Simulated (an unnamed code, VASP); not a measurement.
## Ti (Titanium) in two plane-wave programs

One calculation is typed for both programs; each brings its own data sets. How far apart do they land? The cell is taken from a series of runs on this material, whose earlier steps may have relaxed, scaled, displaced or heated it; both programs get it as it stands.

Calculated with the unnamed code; plane waves, with VASP 6.6.1 beside it; LDA.

### 1. The structure

The structure is hexagonal, space group P6_3/mmc (No. 194). Conventional cell: a = 2.882 Å, b = 2.882 Å, c = 4.443 Å, α = 90.00°, β = 90.00°, γ = 120.00°. Nearest to Ti lie 12 Ti at 2.78 to 2.88 Å.

As a file:

```
Ti
1.0
     2.88241    0.00000    0.00000
    -1.44120    2.49624    0.00000
     0.00000    0.00000    4.44331
Ti
2
Direct
  0.33333 0.66667 0.25000
  0.66667 0.33333 0.75000
```

### 2. VASP: zone-centre phonons, LDA

Second derivatives magnify differences that forces hide, and they need a tight electronic threshold.

Lines of VASP's logs that name or quote its potential files are left out.

INCAR reads:

```
SYSTEM = Ti
PREC = Accurate
ENCUT = 500
EDIFF = 1E-08
NELM = 120
ISMEAR = 1
SIGMA = 0.2
LREAL = .FALSE.
ALGO = Normal
GGA = PW92
NBANDS = 18
LASPH = .TRUE.
LORBIT = 11
LWAVE = .FALSE.
LCHARG = .FALSE.
ISIF = 2
IBRION = 8
GGA_COMPAT = .FALSE.
KPAR = 2
```

POSCAR reads:

```
Ti
1.0
    2.8824050339      0.0000000000      0.0000000000
   -1.4412025170      2.4962359834      0.0000000000
    0.0000000000      0.0000000000      4.4433140960
Ti
2
Direct
    0.3333332443      0.6666665777      0.2500000000
    0.6666665777      0.3333332443      0.7500000000
```

KPOINTS reads:

```
Automatic mesh
0
Gamma
18 18 12
0 0 0
```

Potentials, in the order of the species: Ti_sv (LDA family, release 64).

The run is started by

```
$ mpirun -np 2 vasp_std
```

Numbers of over 12 decimals in the logs are rounded to 6 here.

Output:

```text
[banner, memory and clock lines left out]
running    2 mpi-ranks, on    1 nodes
 distrk:  each k-point on    1 cores,    2 groups
 distr:  one band on    1 cores,    1 groups

 POSCAR found type information on POSCAR Ti
 POSCAR found :  1 types and       2 ions
|                                                                             |
|               ----> ADVICE to this user running VASP <----                  |
|                                                                             |
|     You enforced a specific xc type in the INCAR file but a different       |
|     [... a line on the potential file left out ...]
|     I HOPE YOU KNOW WHAT YOU ARE DOING!                                     |
|                                                                             |

 LDA part: xc-table for (Slater(with rela. corr.)+PW92), standard interpolation
 POSCAR, INCAR and KPOINTS ok, starting setup
 FFT: planning ... GRIDC
 FFT: planning ... GRID_SOFT
 FFT: planning ... GRID
 WAVECAR not read
 entering main loop
       N       E                     dE             d eps       ncg     rms          rms(c)
DAV:   1     0.252160096176E+03    0.25216E+03   -0.12983E+04  9356   0.165E+03
DAV:   2     0.101823137863E+02   -0.24198E+03   -0.23883E+03  9508   0.451E+02
DAV:   3    -0.178790025191E+02   -0.28061E+02   -0.27739E+02 17584   0.126E+02
DAV:   4    -0.189041885211E+02   -0.10252E+01   -0.10244E+01 10504   0.256E+01
DAV:   5    -0.189514834583E+02   -0.47295E-01   -0.47283E-01 14366   0.393E+00    0.126E+01
DAV:   6    -0.170701467079E+02    0.18813E+01   -0.67915E+00 11080   0.272E+01    0.337E+00
DAV:   7    -0.170496502104E+02    0.20496E-01   -0.74660E-01 14140   0.639E+00    0.205E+00
DAV:   8    -0.170783309418E+02   -0.28681E-01   -0.23709E-01 10714   0.607E+00    0.775E-01
DAV:   9    -0.170689305487E+02    0.94004E-02   -0.50047E-02 10612   0.257E+00    0.841E-02
DAV:  10    -0.170694252519E+02   -0.49470E-03   -0.32792E-03 13452   0.379E-01    0.920E-02
DAV:  11    -0.170694344699E+02   -0.92180E-05   -0.21641E-04 12176   0.127E-01    0.402E-02
DAV:  12    -0.170694228950E+02    0.11575E-04   -0.42558E-05 11132   0.652E-02    0.356E-03
DAV:  13    -0.170694225370E+02    0.35796E-06   -0.22620E-06 13090   0.114E-02    0.277E-03
DAV:  14    -0.170694228273E+02   -0.29029E-06   -0.49798E-07 10044   0.653E-03    0.135E-03
DAV:  15    -0.170694228039E+02    0.23408E-07   -0.68864E-08 11018   0.164E-03    0.104E-04
DAV:  16    -0.170694227998E+02    0.41596E-08   -0.20240E-09  5364   0.436E-04
   1 F= -.17069423E+02 E0= -.17070766E+02  d E =0.403049E-02
 Linear response reoptimize wavefunctions to high precision
DAV:   1    -0.170694228022E+02   -0.24766E-08   -0.37099E-10  5584   0.180E-04
DAV:   2    -0.170694228023E+02   -0.33651E-10   -0.11390E-10  5192   0.895E-05
 Linear response DOF=           2
 Linear response progress:
  Degree of freedom:   1/  2
       N       E                     dE             d eps       ncg     rms          rms(c)
 HAMIL_LR internal error: the vector H(1)-e(1) S(1) |phi(0)> is not orthogonal t
 o |phi(0)>         260           9  1.259323993872730E-004
 HAMIL_LR internal error: the vector H(1)-e(1) S(1) |phi(0)> is not orthogonal t
 o |phi(0)>         262           9  1.254865437688932E-004
 HAMIL_LR internal error: the vector H(1)-e(1) S(1) |phi(0)> is not orthogonal t
 o |phi(0)>         261           9  1.879614570673123E-004
 HAMIL_LR internal error: the vector H(1)-e(1) S(1) |phi(0)> is not orthogonal t
 o |phi(0)>         261          10  1.025243049689872E-004
 HAMIL_LR internal error: the vector H(1)-e(1) S(1) |phi(0)> is not orthogonal t
 o |phi(0)>         264           9  1.245996570303737E-004
 HAMIL_LR internal error: the vector H(1)-e(1) S(1) |phi(0)> is not orthogonal t
 o |phi(0)>         263           9  1.848038570340252E-004
 HAMIL_LR internal error: the vector H(1)-e(1) S(1) |phi(0)> is not orthogonal t
 o |phi(0)>         266           9  1.230291829884427E-004
 HAMIL_LR internal error: the vector H(1)-e(1) S(1) |phi(0)> is not orthogonal t
 o |phi(0)>         265           9  1.790004503795534E-004
 HAMIL_LR internal error: the vector H(1)-e(1) S(1) |phi(0)> is not orthogonal t
 o |phi(0)>         268           9  1.203207520889399E-004
 HAMIL_LR internal error: the vector H(1)-e(1) S(1) |phi(0)> is not orthogonal t
 o |phi(0)>         267           9  1.697075224403306E-004
 HAMIL_LR internal error: the vector H(1)-e(1) S(1) |phi(0)> is not orthogonal t
 o |phi(0)>         270           9  1.154628756919185E-004
 HAMIL_LR internal error: the vector H(1)-e(1) S(1) |phi(0)> is not orthogonal t
 o |phi(0)>         269           9  1.557600061195142E-004
 HAMIL_LR internal error: the vector H(1)-e(1) S(1) |phi(0)> is not orthogonal t
 o |phi(0)>         272           9  1.064228868603023E-004
[...]
HAMIL_LR internal error: the vector H(1)-e(1) S(1) |phi(0)> is not orthogonal t
 o |phi(0)>        1035           9  1.262457898547065E-004
 HAMIL_LR internal error: the vector H(1)-e(1) S(1) |phi(0)> is not orthogonal t
 o |phi(0)>        1032          10  1.565219781363425E-004
 HAMIL_LR internal error: the vector H(1)-e(1) S(1) |phi(0)> is not orthogonal t
 o |phi(0)>        1037           9  1.066475053951021E-004
 HAMIL_LR internal error: the vector H(1)-e(1) S(1) |phi(0)> is not orthogonal t
[...]
o |phi(0)>        1063           9  1.357692643176867E-004
 HAMIL_LR internal error: the vector H(1)-e(1) S(1) |phi(0)> is not orthogonal t
 o |phi(0)>        1063          18  1.044220507678828E-004
 HAMIL_LR internal error: the vector H(1)-e(1) S(1) |phi(0)> is not orthogonal t
 o |phi(0)>        1062          10  1.385491733907895E-004
 HAMIL_LR internal error: the vector H(1)-e(1) S(1) |phi(0)> is not orthogonal t
 o |phi(0)>        1067          10  1.200954611619842E-004
 HAMIL_LR internal error: the vector H(1)-e(1) S(1) |phi(0)> is not orthogonal t
 o |phi(0)>        1068           9  1.094270122222463E-004
 HAMIL_LR internal error: the vector H(1)-e(1) S(1) |phi(0)> is not orthogonal t
 o |phi(0)>        1072          10  1.119010403182186E-004
 HAMIL_LR internal error: the vector H(1)-e(1) S(1) |phi(0)> is not orthogonal t
 o |phi(0)>        1077           9  1.451972327808915E-004
 HAMIL_LR internal error: the vector H(1)-e(1) S(1) |phi(0)> is not orthogonal t
 o |phi(0)>        1079          10  1.933529221200270E-004
 HAMIL_LR internal error: the vector H(1)-e(1) S(1) |phi(0)> is not orthogonal t
 o |phi(0)>        1081           9  1.784440215969740E-004
 HAMIL_LR internal error: the vector H(1)-e(1) S(1) |phi(0)> is not orthogonal t
 o |phi(0)>        1078          10  1.934281906871282E-004
 HAMIL_LR internal error: the vector H(1)-e(1) S(1) |phi(0)> is not orthogonal t
 o |phi(0)>        1080           9  2.370342930679004E-004
 HAMIL_LR internal error: the vector H(1)-e(1) S(1) |phi(0)> is not orthogonal t
 o |phi(0)>        1080          18  1.146578451797220E-004
 HAMIL_LR internal error: the vector H(1)-e(1) S(1) |phi(0)> is not orthogonal t
 o |phi(0)>        1085           9  1.865591188762450E-004
 HAMIL_LR internal error: the vector H(1)-e(1) S(1) |phi(0)> is not orthogonal t
 o |phi(0)>        1085          18  1.521472799954071E-004
 HAMIL_LR internal error: the vector H(1)-e(1) S(1) |phi(0)> is not orthogonal t
 o |phi(0)>        1084          10  1.675682209661550E-004
 HAMIL_LR internal error: the vector H(1)-e(1) S(1) |phi(0)> is not orthogonal t
 o |phi(0)>        1089          10  1.379418472866670E-004
 HAMIL_LR internal error: the vector H(1)-e(1) S(1) |phi(0)> is not orthogonal t
 o |phi(0)>        1086           9  1.331080634100479E-004
 HAMIL_LR internal error: the vector H(1)-e(1) S(1) |phi(0)> is not orthogonal t
 o |phi(0)>        1090           9  1.387712624432436E-004
 HAMIL_LR internal error: the vector H(1)-e(1) S(1) |phi(0)> is not orthogonal t
 o |phi(0)>        1090          18  1.222009239937871E-004
 HAMIL_LR internal error: the vector H(1)-e(1) S(1) |phi(0)> is not orthogonal t
 o |phi(0)>        1095           9  1.071657261218772E-004
 HAMIL_LR internal error: the vector H(1)-e(1) S(1) |phi(0)> is not orthogonal t
 o |phi(0)>        1094          10  1.158924161625552E-004
 HAMIL_LR internal error: the vector H(1)-e(1) S(1) |phi(0)> is not orthogonal t
 o |phi(0)>        1099          10  1.044504662064405E-004
 HAMIL_LR internal error: the vector H(1)-e(1) S(1) |phi(0)> is not orthogonal t
 o |phi(0)>        1107           9  1.206087130720679E-004
 HAMIL_LR internal error: the vector H(1)-e(1) S(1) |phi(0)> is not orthogonal t
 HAMIL_LR internal error: the vector H(1)-e(1) S(1) |phi(0)> is not orthogonal t
 o |phi(0)>        1104          10  1.010870424522636E-004
 o |phi(0)>        1107          17  1.521158728700553E-004
 HAMIL_LR internal error: the vector H(1)-e(1) S(1) |phi(0)> is not orthogonal t
 o |phi(0)>        1109           9  1.308938057189291E-004
 HAMIL_LR internal error: the vector H(1)-e(1) S(1) |phi(0)> is not orthogonal t
 HAMIL_LR internal error: the vector H(1)-e(1) S(1) |phi(0)> is not orthogonal t
 o |phi(0)>        1109          18  1.349239946853986E-004
 o |phi(0)>        1106          10  1.036263826132422E-004
 HAMIL_LR internal error: the vector H(1)-e(1) S(1) |phi(0)> is not orthogonal t
 o |phi(0)>        1108          10  1.271294514562371E-004
 HAMIL_LR internal error: the vector H(1)-e(1) S(1) |phi(0)> is not orthogonal t
 o |phi(0)>        1113          10  1.039169119829014E-004
 HAMIL_LR internal error: the vector H(1)-e(1) S(1) |phi(0)> is not orthogonal t
 o |phi(0)>        1110           9  1.074167602666543E-004
RMM:  23    -0.527273527377E+00   -0.70181E-08   -0.13867E-06111792   0.253E-04    0.200E-05
 first order change of Fermi-energy   0.88758E-04
 force on displaced ion       1 direction 1 :  -1.171   0.000   0.000
 Linear response progress:
  Degree of freedom:   2/  2
       N       E                     dE             d eps       ncg     rms          rms(c)
RMM:   1    -0.638203907886E+00   -0.63820E+00    0.33845E+01 14258   0.139E+02
RMM:   2    -0.605306559359E+00    0.32897E-01   -0.33600E-01 26355   0.477E+00    0.298E-01
RMM:   3    -0.603421289342E+00    0.18853E-02   -0.24443E-02 28872   0.130E+00    0.130E-01
RMM:   4    -0.604928045165E+00   -0.15068E-02   -0.95845E-03 33100   0.570E-01    0.459E-02
RMM:   5    -0.605413848176E+00   -0.48580E-03   -0.18517E-03 31427   0.236E-01    0.208E-02
RMM:   6    -0.606006268219E+00   -0.59242E-03   -0.82230E-04 34870   0.126E-01    0.108E-02
RMM:   7    -0.606318529103E+00   -0.31226E-03   -0.12583E-04 34675   0.560E-02    0.728E-03
RMM:   8    -0.606856992605E+00   -0.53846E-03   -0.55270E-05 31096   0.344E-02    0.269E-03
RMM:   9    -0.606880118935E+00   -0.23126E-04   -0.65298E-06 34157   0.180E-02    0.116E-03
RMM:  10    -0.606856100965E+00    0.24018E-04   -0.14881E-05 34844   0.989E-03    0.234E-04
RMM:  11    -0.606856448710E+00   -0.34774E-06   -0.56979E-06 36078   0.578E-03    0.237E-04
RMM:  12    -0.606863027354E+00   -0.65786E-05   -0.10660E-05 34980   0.362E-03    0.119E-04
RMM:  13    -0.606868417287E+00   -0.53899E-05   -0.59860E-06 34997   0.247E-03    0.117E-04
RMM:  14    -0.606866059202E+00    0.23581E-05   -0.69636E-06 34995   0.172E-03    0.264E-05
RMM:  15    -0.606866020347E+00    0.38854E-07   -0.45347E-06 36440   0.127E-03    0.243E-05
RMM:  16    -0.606866243159E+00   -0.22281E-06   -0.43828E-06 35983   0.980E-04    0.379E-05
RMM:  17    -0.606865873835E+00    0.36932E-06   -0.34019E-06 35088   0.814E-04    0.405E-05
RMM:  18    -0.606866022104E+00   -0.14827E-06   -0.29311E-06 34684   0.687E-04    0.413E-05
RMM:  19    -0.606866062164E+00   -0.40060E-07   -0.25666E-06 35887   0.602E-04    0.412E-05
 first order change of Fermi-energy  -0.17755E-03
 force on displaced ion       1 direction 3 :  -0.000   0.000  -4.691
 Linear response finished
```

Hardware: 2 MPI ranks of Intel Xeon Platinum 8259CL at 2.50GHz (Skylake/Cascade Lake), shared host.

From OUTCAR (step 2):

```text
ion  position               nearest neighbor table
   1  0.333  0.667  0.250-   2 2.78   2 2.78   2 2.78   2 2.78   2 2.78   2 2.78
   2  0.667  0.333  0.750-   1 2.78   1 2.78   1 2.78   1 2.78   1 2.78   1 2.78

  LATTYP: Found a hexagonal cell.
 ALAT       =     2.8824050339
 C/A-ratio  =     1.5415300916

 Subroutine GETGRP returns: Found 24 space group operations
 (whereof 12 operations were pure point group operations)

The static configuration has the point symmetry D_3d.
 The point group associated with its full space group is D_6h.

 Found    259 irreducible k-points:

   k-points           NKPTS =    259   k-points in BZ     NKDIM =    259   number of bands    NBANDS=     18

   dimension x,y,z NGX =    24 NGY =   24 NGZ =   32
   dimension x,y,z NGXF=    48 NGYF=   48 NGZF=   64

   ENCUT  =  500.0 eV  36.75 Ry    6.06 a.u.   5.26  5.26  8.10*2*pi/ulx,y,z

   NELECT =      24.0000    total number of electrons

 k-points in reciprocal lattice and weights: Automatic mesh
   0.00000000  0.00000000  0.00000000       0.000
   0.05555556  0.00000000  0.00000000       0.002
   0.11111111  0.00000000  0.00000000       0.002
   0.16666667  0.00000000  0.00000000       0.002
   0.22222222  0.00000000  0.00000000       0.002
   0.27777778  0.00000000  0.00000000       0.002
   0.33333333  0.00000000  0.00000000       0.002
   0.38888889  0.00000000  0.00000000       0.002
   0.44444444  0.00000000  0.00000000       0.002
[...]
0.33333333  0.27777778  0.50000000       0.003
   0.33333333  0.33333333  0.50000000       0.001

 average (electrostatic) potential at core
       1 -71.4986       2 -71.4986

  Total       -0.0718578     -0.0718578      0.5367085      0.0000000     -0.0000000      0.0000000
  in kB       -3.6011132     -3.6011132     26.8968508      0.0000000     -0.0000000      0.0000000
  external PRESSURE =       6.5648748 kB  Pullay stress =       0.0000000 kB

  energy-cutoff  :      500.00
  volume of cell :       31.97
      direct lattice vectors                 reciprocal lattice vectors
     2.882405034  0.000000000  0.000000000     0.346932505  0.200301575  0.000000000
    -1.441202517  2.496235983  0.000000000     0.000000000  0.400603151  0.000000000
     0.000000000  0.000000000  4.443314096     0.000000000  0.000000000  0.225057238

 POSITION                                       TOTAL-FORCE (eV/Angst)
 -----------------------------------------------------------------------------------
     -0.00000      1.66416      1.11083        -0.000000     -0.000000      0.000000
      1.44120      0.83208      3.33249         0.000000      0.000000      0.000000
 -----------------------------------------------------------------------------------
    total drift:                                0.000495      0.000857      0.000000

 Eigenvectors and eigenvalues of the dynamical matrix
 ----------------------------------------------------

   1 f  =    6.919968 THz    43.479441 2PiTHz  230.825287 cm-1    28.618675 meV
             X         Y         Z           dx          dy          dz
     -0.000000  1.664157  1.110829    -0.000000    0.000000   -0.707107
      1.441202  0.832078  3.332486     0.000000   -0.000000    0.707107

   2 f  =    3.458094 THz    21.727845 2PiTHz  115.349599 cm-1    14.301521 meV
             X         Y         Z           dx          dy          dz
     -0.000000  1.664157  1.110829     0.282557   -0.648199    0.000000
      1.441202  0.832078  3.332486    -0.282557    0.648199    0.000000

   3 f  =    3.458094 THz    21.727845 2PiTHz  115.349599 cm-1    14.301521 meV
             X         Y         Z           dx          dy          dz
     -0.000000  1.664157  1.110829     0.648199    0.282557   -0.000000
      1.441202  0.832078  3.332486    -0.648199   -0.282557   -0.000000

   4 f  =    0.000000 THz     0.000000 2PiTHz    0.000001 cm-1     0.000000 meV
             X         Y         Z           dx          dy          dz
     -0.000000  1.664157  1.110829     0.004924   -0.469696   -0.528547
      1.441202  0.832078  3.332486     0.004924   -0.469696   -0.528547

   5 f/i=    0.000000 THz     0.000000 2PiTHz    0.000001 cm-1     0.000000 meV
             X         Y         Z           dx          dy          dz
     -0.000000  1.664157  1.110829     0.110851   -0.521511    0.464476
      1.441202  0.832078  3.332486     0.110851   -0.521511    0.464476

   6 f/i=    0.000000 THz     0.000000 2PiTHz    0.000002 cm-1     0.000000 meV
             X         Y         Z           dx          dy          dz
     -0.000000  1.664157  1.110829     0.698346    0.086093   -0.070002
      1.441202  0.832078  3.332486     0.698346    0.086093   -0.070002

 ELASTIC MODULI CONTR FROM IONIC RELAXATION (kBar)
 Direction    XX          YY          ZZ          XY          YZ          ZX
 --------------------------------------------------------------------------------
 XX        -235.4939    235.4939      0.0000      0.0000      0.0000      0.0000
 YY         235.4939   -235.4939     -0.0000      0.0000     -0.0000     -0.0000
 ZZ           0.0000     -0.0000     -0.0000      0.0000      0.0000      0.0000
 XY           0.0000      0.0000      0.0000   -235.4939     -0.0000     -0.0000
 YZ           0.0000     -0.0000      0.0000     -0.0000     -0.0000     -0.0000
 ZX           0.0000     -0.0000      0.0000     -0.0000     -0.0000     -0.0000
 --------------------------------------------------------------------------------
```

Energies printed during the response cycles are not total energies of the cell.

(Continued in part 2 of 2.)

[Lines on the potential files, build, host, timing and source positions are cut from VASP's logs without a mark.]

[Logs are printed without paths, hosts, clocks, repeated set-up lines and the standing remarks that a program may print on its own settings, such as how far it seeks lower states.]

[Hosts, paths, dates, database ids (printed as entryN), source tags and the programs' standing remarks are cut or masked in the printed files.]

[VASP runs that did not converge can be left out without a line of their own.]
